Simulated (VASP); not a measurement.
# SrIr2 (Fd-3m) in VASP: a series of runs

The runs below take SrIr2 through single point, with r2SCAN.

Everything below comes from runs of VASP 6.6.1. Logs are shortened: lines on timing, memory, paths and dates and some standing lists are left out, and cuts for length are marked.

## Step 1: The cell of the first run

The structure is cubic, space group Fd-3m (No. 227). The conventional cell has a = 7.648 Å, b = 7.648 Å, c = 7.648 Å, α = 90.00°, β = 90.00°, γ = 90.00°. Within 4.2 Å of Sr (site symmetry -43m) lie 12 Ir at 3.17 Å and 4 Sr at 3.31 Å. Within 3.6 Å of Ir (site symmetry -3m) lie 6 Ir at 2.70 Å and 6 Sr at 3.17 Å.

## Step 2: Single point, r2SCAN

Contents of POSCAR:

```
SrIr2
1.0
    0.0000000000      3.8237543100      3.8237543100
    3.8237543100      0.0000000000      3.8237543100
    3.8237543100      3.8237543100      0.0000000000
Sr Ir
2 4
Direct
    0.0000000000      0.0000000000      0.0000000000
    0.2500000000      0.2500000000      0.2500000000
    0.6250000000      0.6250000000      0.6250000000
    0.1250000000      0.6250000000      0.6250000000
    0.6250000000      0.6250000000      0.1250000000
    0.6250000000      0.1250000000      0.6250000000
```

Contents of INCAR.step1:

```
ALGO     = Normal         # electronic algorithm
EDIFF    = 1E-4           # SCF threshold, eV
ENCUT    = 520            # plane-wave cutoff, eV
GGA      = PE             # functional
ISMEAR   = -1             # smearing method
LASPH    = T              # aspherical terms in the spheres
LCHARG   = F              # write CHGCAR
LREAL    = F              # projectors in reciprocal space
LWAVE    = T              # write WAVECAR
NBANDS   = 37             # bands
NELM     = 100            # most SCF steps
PREC     = Accurate       # precision mode
SIGMA    = 0.1            # smearing width, eV
```

Contents of INCAR.step2:

```
ALGO     = Normal         # electronic algorithm
EDIFF    = 1E-7           # SCF threshold, eV
ENCUT    = 520            # plane-wave cutoff, eV
ISIF     = 2              # what is computed and relaxed
ISMEAR   = -1             # smearing method
ISTART   = 1            
LASPH    = T              # aspherical terms in the spheres
LCHARG   = F              # write CHGCAR
LMIXTAU  = T            
LREAL    = F              # projectors in reciprocal space
LWAVE    = F              # write WAVECAR
METAGGA  = R2SCAN         # meta-GGA
NBANDS   = 37             # bands
NELM     = 100            # most SCF steps
PREC     = Accurate       # precision mode
SIGMA    = 0.1            # smearing width, eV
```

Contents of KPOINTS:

```
k-points
0
Gamma
  8 8 8
```

Potentials or basis: VASP PAW PBE potentials, release 64 (Sr_sv, Ir).

Started as:

```console
$ cat potpaw_PBE.64/Sr_sv/POTCAR potpaw_PBE.64/Ir/POTCAR > POTCAR
$ cp INCAR.step1 INCAR
$ mpirun -np 1 vasp_std > vasp.out
$ cp INCAR.step2 INCAR
$ mpirun -np 1 vasp_std > vasp.out
```

OUTCAR:

```text
EDIFF = 1E-7
   ENCUT = 520
   ISIF = 2
   ISMEAR = -1
   ISTART = 1
   LASPH = T
   LREAL = F
   METAGGA = R2SCAN
   NELM = 100
   PREC = Accurate

 ion  position               nearest neighbor table
   1  0.000  0.000  0.000-   3 3.17   5 3.17   6 3.17   3 3.17   4 3.17   5 3.17   3 3.17   4 3.17
                             6 3.17   4 3.17   5 3.17   6 3.17   2 3.31   2 3.31   2 3.31   2 3.31
   2  0.250  0.250  0.250-   4 3.17   5 3.17   6 3.17   3 3.17   4 3.17   6 3.17   3 3.17   4 3.17
                             5 3.17   3 3.17   5 3.17   6 3.17   1 3.31   1 3.31   1 3.31   1 3.31
   3  0.625  0.625  0.625-   4 2.70   5 2.70   6 2.70   5 2.70   6 2.70   4 2.70   1 3.17   2 3.17
                             1 3.17   2 3.17   1 3.17   2 3.17
   4  0.125  0.625  0.625-   3 2.70   5 2.70   6 2.70   3 2.70   5 2.70   6 2.70   2 3.17   1 3.17
                             1 3.17   2 3.17   2 3.17   1 3.17
   5  0.625  0.625  0.125-   3 2.70   3 2.70   4 2.70   6 2.70   6 2.70   4 2.70   1 3.17   2 3.17
                             1 3.17   2 3.17   1 3.17   2 3.17
   6  0.625  0.125  0.625-   3 2.70   5 2.70   3 2.70   4 2.70   5 2.70   4 2.70   2 3.17   1 3.17
                             2 3.17   2 3.17   1 3.17   1 3.17

  LATTYP: Found a face centered cubic cell.
 ALAT       =     7.6475086200

  Lattice vectors:

 A1 = (   0.0000000000,   3.8237543100,   3.8237543100)
 A2 = (   3.8237543100,   0.0000000000,   3.8237543100)
 A3 = (   3.8237543100,   3.8237543100,   0.0000000000)

Analysis of symmetry for initial positions (statically):
=====================================================================
 Subroutine PRICEL returns:
 Original cell was already a primitive cell.

 Routine SETGRP: Setting up the symmetry group for a
 face centered cubic supercell.

 Subroutine GETGRP returns: Found 48 space group operations
 (whereof 24 operations were pure point group operations)
 out of a pool of 48 trial point group operations.

The static configuration has the point symmetry T_d .
 The point group associated with its full space group is O_h .

Analysis of symmetry for dynamics (positions and initial velocities):
=====================================================================
 Subroutine PRICEL returns:
 Original cell was already a primitive cell.

 Routine SETGRP: Setting up the symmetry group for a
 face centered cubic supercell.

 Subroutine GETGRP returns: Found 48 space group operations
 (whereof 24 operations were pure point group operations)
 out of a pool of 48 trial point group operations.

The dynamic configuration has the point symmetry T_d .
 The point group associated with its full space group is O_h .

 Subroutine INISYM returns: Found 48 space group operations
 (whereof 24 operations are pure point group operations),
 and found     1 'primitive' translations

----------------------------------------------------------------------------------------

                                     Primitive cell

  volume of cell :     111.8150

  direct lattice vectors                    reciprocal lattice vectors
     0.000000000  3.823754310  3.823754310    -0.130761539  0.130761539  0.130761539
     3.823754310  0.000000000  3.823754310     0.130761539 -0.130761539  0.130761539
     3.823754310  3.823754310  0.000000000     0.130761539  0.130761539 -0.130761539

  length of vectors
     5.407605204  5.407605204  5.407605204     0.226485630  0.226485630  0.226485630

  position of ions in fractional coordinates (direct lattice)
     0.000000000  0.000000000  0.000000000
     0.250000000  0.250000000  0.250000000
     0.625000000  0.625000000  0.625000000
     0.125000000  0.625000000  0.625000000
     0.625000000  0.625000000  0.125000000
     0.625000000  0.125000000  0.625000000

  ion indices of the primitive-cell ions
   primitive index   ion index
                 1           1
                 2           2
                 3           3
                 4           4
                 5           5
                 6           6

----------------------------------------------------------------------------------------

 KPOINTS: k-points

Automatic generation of k-mesh.
 Grid dimensions read from file:
 generate k-points for:    8    8    8

 Generating k-lattice:

  Cartesian coordinates                     Fractional coordinates (reciprocal lattice)
    -0.016345192  0.016345192  0.016345192     0.125000000  0.000000000  0.000000000
     0.016345192 -0.016345192  0.016345192     0.000000000  0.125000000  0.000000000
     0.016345192  0.016345192 -0.016345192     0.000000000  0.000000000  0.125000000

  Length of vectors
     0.028310704  0.028310704  0.028310704

  Shift w.r.t. Gamma in fractional coordinates (k-lattice)
     0.000000000  0.000000000  0.000000000

 Subroutine IBZKPT returns following result:
 ===========================================

 Found     29 irreducible k-points:

 Following reciprocal coordinates:
            Coordinates               Weight
  0.000000  0.000000  0.000000      1.000000
  0.125000  0.000000  0.000000      8.000000
  0.250000  0.000000  0.000000      8.000000
  0.375000  0.000000  0.000000      8.000000
  0.500000  0.000000  0.000000      4.000000
  0.125000  0.125000  0.000000      6.000000
[... 16 lines left out ...]
  0.500000  0.250000  0.125000     48.000000
 -0.375000  0.250000  0.125000     24.000000
 [... further k-points ...]
   k-points           NKPTS =     29   k-points in BZ     NKDIM =     29   number of bands    NBANDS=     37
   number of dos      NEDOS =    301   number of ions     NIONS =      6
   total plane-waves  NPLWV =  64000
   dimension x,y,z NGX =    40 NGY =   40 NGZ =   40
   dimension x,y,z NGXF=    80 NGYF=   80 NGZF=   80
   ions per type =               2   4
   NGX,Y,Z   is equivalent  to a cutoff of  12.30, 12.30, 12.30 a.u.
   NGXF,Y,Z  is equivalent  to a cutoff of  24.59, 24.59, 24.59 a.u.
 SYSTEM =  unknown system
   PREC   = accura    normal or accurate (medium, high low for compatibility)
   ISTART =      1    job   : 0-new  1-cont  2-samecut
   ICHARG =      0    charge: 1-file 2-atom 10-const
   ISPIN  =      1    spin polarized calculation?
   LNONCOLLINEAR =      F non collinear calculations
   LSORBIT =      F    spin-orbit coupling
   LASPH  =      T    aspherical Exc in radial PAW
   ENCUT  =  520.0 eV  38.22 Ry    6.18 a.u.  10.05 10.05 10.05*2*pi/ulx,y,z
   NELM   =    100;   NELMIN=  2; NELMDL=  0     # of ELM steps
   EDIFF  = 0.1E-06   stopping-criterion for ELM
   LREAL  =      F    real-space projection
   EDIFFG = 0.1E-05   stopping-criterion for IOM
   NSW    =      0    number of steps for IOM
   IBRION =     -1    ionic relax: 0-MD 1-quasi-New 2-CG
   NFREE  =      0    steps in history (QN), initial steepest desc. (CG)
   ISIF   =      2    stress and relaxation
   ISYM   =      2    0-nonsym 1-usesym 2-fastsym
   POTIM  = 0.5000    time-step for ionic-motion
   TEBEG  =    0.0;   TEEND  =   0.0 temperature during run
   PSTRESS=    0.0 pullay stress
   NELECT =      56.0000    total number of electrons
   NUPDOWN=      -1.0000    fix difference up-down
   EMIN   =  10.00;   EMAX   =-10.00  energy-range for DOS
   EFERMI =   0.00;   METHOD = LEGACY
   ISMEAR =    -1;   SIGMA  =   0.10  broadening in eV -4-tet -1-fermi 0-gaus
   EFERMI_NEDOS =   21; number of points for ismear=-14 and -15
   IALGO  =     38    algorithm
   IMIX   =      4    mixing-type and parameters
     AMIX     =   0.40;   BMIX     =  1.00
     AMIX_MAG =   1.60;   BMIX_MAG =  1.00
  volume/ion in A,a.u.               =      18.64       125.76
  Fermi-wavevector in a.u.,A,eV,Ry     =   1.300082  2.456799 22.996759  1.690214
  Thomas-Fermi vector in A             =   2.431304
   LORBIT       =      0    0 simple, 1 ext, 2 COOP (PROOUT), +10 PAW based schemes
   METAGGA = R2SCAN    functional components
   LHFCALC =     F    Hartree Fock is set to
   AEXX    =    0.0000 exact exchange contribution
   IVDW    =     0    specifies the selected vdW correction
   LEPSILON=     F    determine dielectric tensor
   LRPA    =     F    only Hartree local field effects (RPA)
 non-spin polarized calculation
  energy-cutoff  :      520.00
  volume of cell :      111.81
 maximum number of plane-waves:      3032
   NGX = 21   NGY = 21   NGZ = 21

 number of electron      56.0000003 magnetization

 Free energy of the ion-electron system (eV)
  ---------------------------------------------------
  ext. energy  EPLUGINS =         0.00000000
  ---------------------------------------------------
  free energy    TOTEN  =      -241.76934962 eV

  energy without entropy =     -241.59285812  energy(sigma->0) =     -241.68110387

 E-fermi :   6.1670     XC(G=0): -12.8559

 val. band max:        6.1595567160   @ k =  -0.3750   0.3750   0.0000
 cond. band min:       6.1842542935   @ k =   0.5000   0.0000   0.0000
 fundamental gap:      0.0246975775
 Fermi energy:         6.1669840053

 k-point     1 :       0.0000    0.0000    0.0000
  band No.  band energies     occupation
      1     -29.3587      2.00000
      2     -29.1332      2.00000
      3     -11.1424      2.00000
      4     -11.1424      2.00000
      5     -11.1424      2.00000
      6     -10.5888      2.00000
[... 29 lines left out ...]
     36      11.2151      0.00000
     37      11.2151      0.00000

 k-point     2 :       0.1250    0.0000    0.0000
  band No.  band energies     occupation
      1     -29.3520      2.00000
      2     -29.1397      2.00000
      3     -11.1487      2.00000
      4     -11.1487      2.00000
      5     -11.1373      2.00000
      6     -10.6055      2.00000
[... 29 lines left out ...]
     36      11.0818      0.00000
     37      11.0818      0.00000

 k-point     3 :       0.2500    0.0000    0.0000
  band No.  band energies     occupation
      1     -29.3340      2.00000
      2     -29.1573      2.00000
      3     -11.1629      2.00000
      4     -11.1629      2.00000
      5     -11.1483      2.00000
      6     -10.6175      2.00000
[... 29 lines left out ...]
     36      10.7968      0.00000
     37      10.7968      0.00000
[... 761 lines left out ...]
 k-point    23 :       0.5000    0.2500    0.1250
  band No.  band energies     occupation
      1     -29.2963      2.00000
      2     -29.1943      2.00000
      3     -11.2823      2.00000
      4     -11.2076      2.00000
      5     -11.0314      2.00000
      6     -10.7152      2.00000
[... 29 lines left out ...]
     36      10.6105      0.00000
     37      10.8252      0.00000

 k-point    24 :      -0.3750    0.2500    0.1250
  band No.  band energies     occupation
      1     -29.2839      2.00000
      2     -29.2066      2.00000
      3     -11.3026      2.00000
      4     -11.2148      2.00000
      5     -11.0287      2.00000
      6     -10.7127      2.00000
[... 29 lines left out ...]
     36      10.6030      0.00000
     37      11.4357      0.00000

 [... further k-points ...]
[... 5 lines left out ...]
  --------------------------------------------------------------------------------------
  -------------------------------------------------------------------------------------
  Total        3.0386807      3.0386807      3.0386807      0.0000000      0.0000000      0.0000000
  in kB       43.5407304     43.5407304     43.5407304      0.0000000      0.0000000      0.0000000
  external PRESSURE =      43.5407304 kB  Pullay stress =       0.0000000 kB

 VOLUME and BASIS-vectors are now :
 -----------------------------------------------------------------------------
  energy-cutoff  :      520.00
  volume of cell :      111.81
      direct lattice vectors                 reciprocal lattice vectors
     0.000000000  3.823754310  3.823754310    -0.130761539  0.130761539  0.130761539
     3.823754310  0.000000000  3.823754310     0.130761539 -0.130761539  0.130761539
     3.823754310  3.823754310  0.000000000     0.130761539  0.130761539 -0.130761539

 POSITION                                       TOTAL-FORCE (eV/Angst)
 -----------------------------------------------------------------------------------
      0.00000      0.00000      0.00000         0.000000     -0.000000     -0.000000
      1.91188      1.91188      1.91188        -0.000000     -0.000000      0.000000
      4.77969      4.77969      4.77969        -0.000000      0.000000      0.000000
      4.77969      2.86782      2.86782        -0.000000      0.000000      0.000000
      2.86782      2.86782      4.77969        -0.000000      0.000000      0.000000
      2.86782      4.77969      2.86782        -0.000000      0.000000      0.000000
 -----------------------------------------------------------------------------------
    total drift:                                0.000000      0.000000      0.000000

  FREE ENERGIE OF THE ION-ELECTRON SYSTEM (eV)
  ---------------------------------------------------
  free  energy   TOTEN  =      -241.7693496178 eV

  energy  without entropy=     -241.5928581162  energy(sigma->0) =     -241.68110387
```

Run time: 3.6 min. Hardware: 1 thread of Intel Xeon 6975P-C (Granite Rapids), shared host; peak memory 0.32 GiB.

What came out:

| Property | Result |
| --- | --- |
| Free energy | -241.7693 eV |
| Pressure | 4.4 GPa |
| Band gap on the k mesh | zero (bands 28 and 29 overlap by 1.15 eV) |

Levels at points of the mesh, in eV from the Fermi level:
```tsv
k point	band 25	band 26	band 27	band 28	band 29	band 30	band 31	band 32
(0.00, 0.00, 0.00)	-0.21	-0.21	0.97	0.97	1.33	1.48	1.48	1.48
(0.50, 0.00, 0.00)	-0.48	-0.48	-0.45	0.02	0.02	2.06	2.49	2.77
(0.50, 0.50, 0.00)	-1.74	-1.74	-0.34	-0.34	-0.17	-0.17	2.13	2.13
```

Caveat: the cell stands under pressure; the PAW data sets were made with another functional, which shifts forces and pressure a little; spin-orbit coupling is left out, which moves the levels of the heavy elements.

## Step 3: Single point, r2SCAN

This run uses another cell than the first one, of 19.02 Å³/atom.

Changes to POSCAR since step 2:

```diff
@@ -2,5 +2,5 @@
 1.0
-    0.0000000000      3.8237543100      3.8237543100
-    3.8237543100      0.0000000000      3.8237543100
-    3.8237543100      3.8237543100      0.0000000000
+    0.0000000000      3.8495912700      3.8495912700
+    3.8495912700      0.0000000000      3.8495912700
+    3.8495912700      3.8495912700      0.0000000000
 Sr Ir
```

Contents of INCAR.step1:

```
ALGO = Normal
EDIFF = 1E-4
ENCUT = 520
GGA = PE
ISMEAR = -1
LASPH = True
LCHARG = False
LREAL = False
LWAVE = True
NBANDS = 37
NELM = 80
PREC = Accurate
SIGMA = 0.1
```

Contents of INCAR.step2:

```
ALGO = Normal
EDIFF = 1E-6
ENCUT = 520
ISIF = 2
ISMEAR = -1
ISTART = 1
LASPH = True
LCHARG = True
LELF = True
LMIXTAU = True
LREAL = False
LVHAR = True
LWAVE = False
METAGGA = R2SCAN
NBANDS = 37
NELM = 80
PREC = Accurate
SIGMA = 0.1
```

KPOINTS is that of step 2.

Potentials or basis: VASP PAW PBE potentials, release 64 (Sr_sv, Ir).

Started as:

```console
$ cat potpaw_PBE.64/Sr_sv/POTCAR potpaw_PBE.64/Ir/POTCAR > POTCAR
$ cp INCAR.step1 INCAR
$ mpirun -np 1 vasp_std > vasp.out
$ cp INCAR.step2 INCAR
$ mpirun -np 1 vasp_std > vasp.out
```

It took 3.8 min on 1 thread of Intel Xeon 6975P-C (Granite Rapids), shared host; peak memory 0.31 GiB.

It converged, with:

| Property | Result |
| --- | --- |
| Free energy | -241.8065 eV |
| Pressure | 0.8 GPa |
| Band gap on the k mesh | zero (bands 28 and 29 overlap by 1.19 eV) |

Levels at points of the mesh, in eV from the Fermi level:
```
           k point  band 26  band 27  band 28  band 29  band 30  band 31
(0.00, 0.00, 0.00)    -0.21     1.01     1.01     1.30     1.47     1.47
(0.50, 0.00, 0.00)    -0.46    -0.44     0.01     0.01     2.02     2.41
(0.50, 0.50, 0.00)    -1.70    -0.33    -0.33    -0.16    -0.16     2.09
```

Caveat: the PAW data sets were made with another functional, which shifts forces and pressure a little; spin-orbit coupling is left out, which moves the levels of the heavy elements.

The gap in the log of VASP goes by the Fermi energy; the results here count the filled bands.